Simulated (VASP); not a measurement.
VASP 6.6.1 run: Ca3BiN

INCAR

```
GGA = PE
ISMEAR = -1
IBRION = -1
ISIF = 2
LREAL = .FALSE.
PREC = Accurate
NBANDS = 33
LWAVE = .FALSE.
LASPH = .TRUE.
LCHARG = .FALSE.
SIGMA = 0.02
NSW = 0
NELM = 120
EDIFF = 1E-7
ENCUT = 520
```

KPOINTS

```
KPOINTS created by Atomic Simulation Environment
0
Monkhorst-Pack
6 6 6
0 0 0
```

POSCAR

```
Ca Bi N
 1.0000000000000000
     4.6894686021999998    0.0000000000000000    0.0000000000000000
     0.0000000000000000    4.6894686021999998    0.0000000000000000
     0.0000000000000000    0.0000000000000000    4.6894686021999998
 Ca  Bi  N
   3   1   1
Cartesian
  2.3447343010999999  0.0000000000000000  2.3447343010999999
  0.0000000000000000  2.3447343010999999  2.3447343010999999
  2.3447343010999999  2.3447343010999999  0.0000000000000000
  0.0000000000000000  0.0000000000000000  0.0000000000000000
  2.3447343010999999  2.3447343010999999  2.3447343010999999
```

The recommended PBE PAW datasets give the neutral cell 50 valence electrons.

Command

```
mpirun -np 1 vasp_std
```

OSZICAR

```
N       E                     dE             d eps       ncg     rms          rms(c)
DAV:   1     0.579881897888E+03    0.57988E+03   -0.25101E+04   660   0.164E+03
DAV:   2     0.297102145545E+02   -0.55017E+03   -0.53255E+03   679   0.484E+02
DAV:   3    -0.245232372738E+02   -0.54233E+02   -0.53624E+02  1050   0.144E+02
DAV:   4    -0.274964608448E+02   -0.29732E+01   -0.29514E+01   912   0.295E+01
DAV:   5    -0.277646494058E+02   -0.26819E+00   -0.26805E+00  1127   0.803E+00    0.120E+01
DAV:   6    -0.229515689703E+02    0.48131E+01   -0.26989E+01   816   0.187E+01    0.559E+00
DAV:   7    -0.228021897363E+02    0.14938E+00   -0.26269E+00   880   0.110E+01    0.294E+00
DAV:   8    -0.227152137689E+02    0.86976E-01   -0.76457E-01   967   0.586E+00    0.105E+00
DAV:   9    -0.227004641449E+02    0.14750E-01   -0.27167E-01   848   0.231E+00    0.476E-01
DAV:  10    -0.227000370776E+02    0.42707E-03   -0.68944E-02   879   0.122E+00    0.204E-01
DAV:  11    -0.226987125748E+02    0.13245E-02   -0.12932E-02   911   0.516E-01    0.654E-02
DAV:  12    -0.226995117016E+02   -0.79913E-03   -0.57621E-03   902   0.372E-01    0.169E-01
DAV:  13    -0.226988091613E+02    0.70254E-03   -0.55777E-03   919   0.293E-01    0.198E-02
DAV:  14    -0.226988174846E+02   -0.83232E-05   -0.30854E-04   790   0.796E-02    0.920E-03
DAV:  15    -0.226988181821E+02   -0.69751E-06   -0.32168E-05  1079   0.196E-02    0.222E-03
DAV:  16    -0.226988176514E+02    0.53072E-06   -0.18118E-06   695   0.711E-03    0.184E-03
DAV:  17    -0.226988177543E+02   -0.10290E-06   -0.25449E-07   622   0.416E-03    0.158E-03
DAV:  18    -0.226988177266E+02    0.27697E-07   -0.11681E-07   572   0.141E-03
   1 F= -.22698818E+02 E0= -.22698818E+02  d E =-.122367E-12
```

From OUTCAR

```
k-points           NKPTS =     10   k-points in BZ     NKDIM =     10   number of bands    NBANDS=     33

   NELECT =      50.0000    total number of electrons

   dimension x,y,z NGX =    36 NGY =   36 NGZ =   36
   dimension x,y,z NGXF=    72 NGYF=   72 NGZF=   72

  energy-cutoff  :      520.00
  volume of cell :      103.13
      direct lattice vectors                 reciprocal lattice vectors
     4.689468602  0.000000000  0.000000000     0.213243778  0.000000000  0.000000000
     0.000000000  4.689468602  0.000000000     0.000000000  0.213243778  0.000000000
     0.000000000  0.000000000  4.689468602     0.000000000  0.000000000  0.213243778

 k-points in reciprocal lattice and weights: KPOINTS created by Atomic Simulation Env
   0.08333333  0.08333333  0.08333333       0.037
   0.25000000  0.08333333  0.08333333       0.111
   0.41666667  0.08333333  0.08333333       0.111
   0.25000000  0.25000000  0.08333333       0.111
   0.41666667  0.25000000  0.08333333       0.222
   0.41666667  0.41666667  0.08333333       0.111
   0.25000000  0.25000000  0.25000000       0.037
   0.41666667  0.25000000  0.25000000       0.111
   ...

 E-fermi :   5.8410

 k-point     1 :       0.0833    0.0833    0.0833
  band No.  band energies     occupation
      1     -34.5238      2.00000
      2     -34.4079      2.00000
      3     -34.4079      2.00000
      4     -16.3484      2.00000
      5     -16.3470      2.00000
      6     -16.3470      2.00000
      7     -16.3339      2.00000
      8     -16.3339      2.00000
      9     -15.8441      2.00000
     10     -15.8196      2.00000
     11     -15.8196      2.00000
     12     -15.6042      2.00000
     13     -15.6042      2.00000
     14     -15.5917      2.00000
     15     -15.3153      2.00000
     16     -15.2551      2.00000
     17     -15.2551      2.00000
     18      -6.8844      2.00000
     19      -5.1015      2.00000
     20       3.9408      2.00000
     21       3.9408      2.00000
     22       4.0707      2.00000
     23       4.8932      2.00000
     24       5.2958      2.00000
     25       5.2958      2.00000
     26       6.4848      0.00000
     27       6.4848      0.00000
     28       7.3857      0.00000
     29       7.4216      0.00000
     30       7.4216      0.00000
     31       8.3829      0.00000
     32      10.0791      0.00000
     33      10.2051      0.00000

 ...

  Total        6.6348908      6.6348908      6.6348908     -0.0000000     -0.0000000     -0.0000000
  in kB      103.0797763    103.0797763    103.0797763     -0.0000000     -0.0000000     -0.0000000
  external PRESSURE =     103.0797763 kB  Pullay stress =       0.0000000 kB

 POSITION                                       TOTAL-FORCE (eV/Angst)
 -----------------------------------------------------------------------------------
      2.34473      0.00000      2.34473         0.000000      0.000000      0.000000
      0.00000      2.34473      2.34473         0.000000      0.000000      0.000000
      2.34473      2.34473      0.00000         0.000000      0.000000      0.000000
      0.00000      0.00000      0.00000         0.000000      0.000000      0.000000
      2.34473      2.34473      2.34473         0.000000      0.000000      0.000000
 -----------------------------------------------------------------------------------
    total drift:                                0.000000      0.000000      0.000000

  FREE ENERGIE OF THE ION-ELECTRON SYSTEM (eV)
  ---------------------------------------------------
  free  energy   TOTEN  =       -22.6988177266 eV

  energy  without entropy=      -22.6988177266  energy(sigma->0) =      -22.69881773
```

It converged. Results: gap between bands v and c on the k mesh 1.19 eV; least direct gap on the k mesh 1.19 eV; pressure 10.3 GPa. Band v is the last that the valence electrons fill when counted band by band, and c is the next.

The shifted mesh misses Γ, so a band edge there is missed.

On sound settings PBE gives a gap of 0.16 eV on its mesh and a pressure of 10.3 GPa for the intended cell.

The run took about 34 s on one core of a shared host (Intel Xeon Platinum 8488C) and held 0.22 GiB at most.
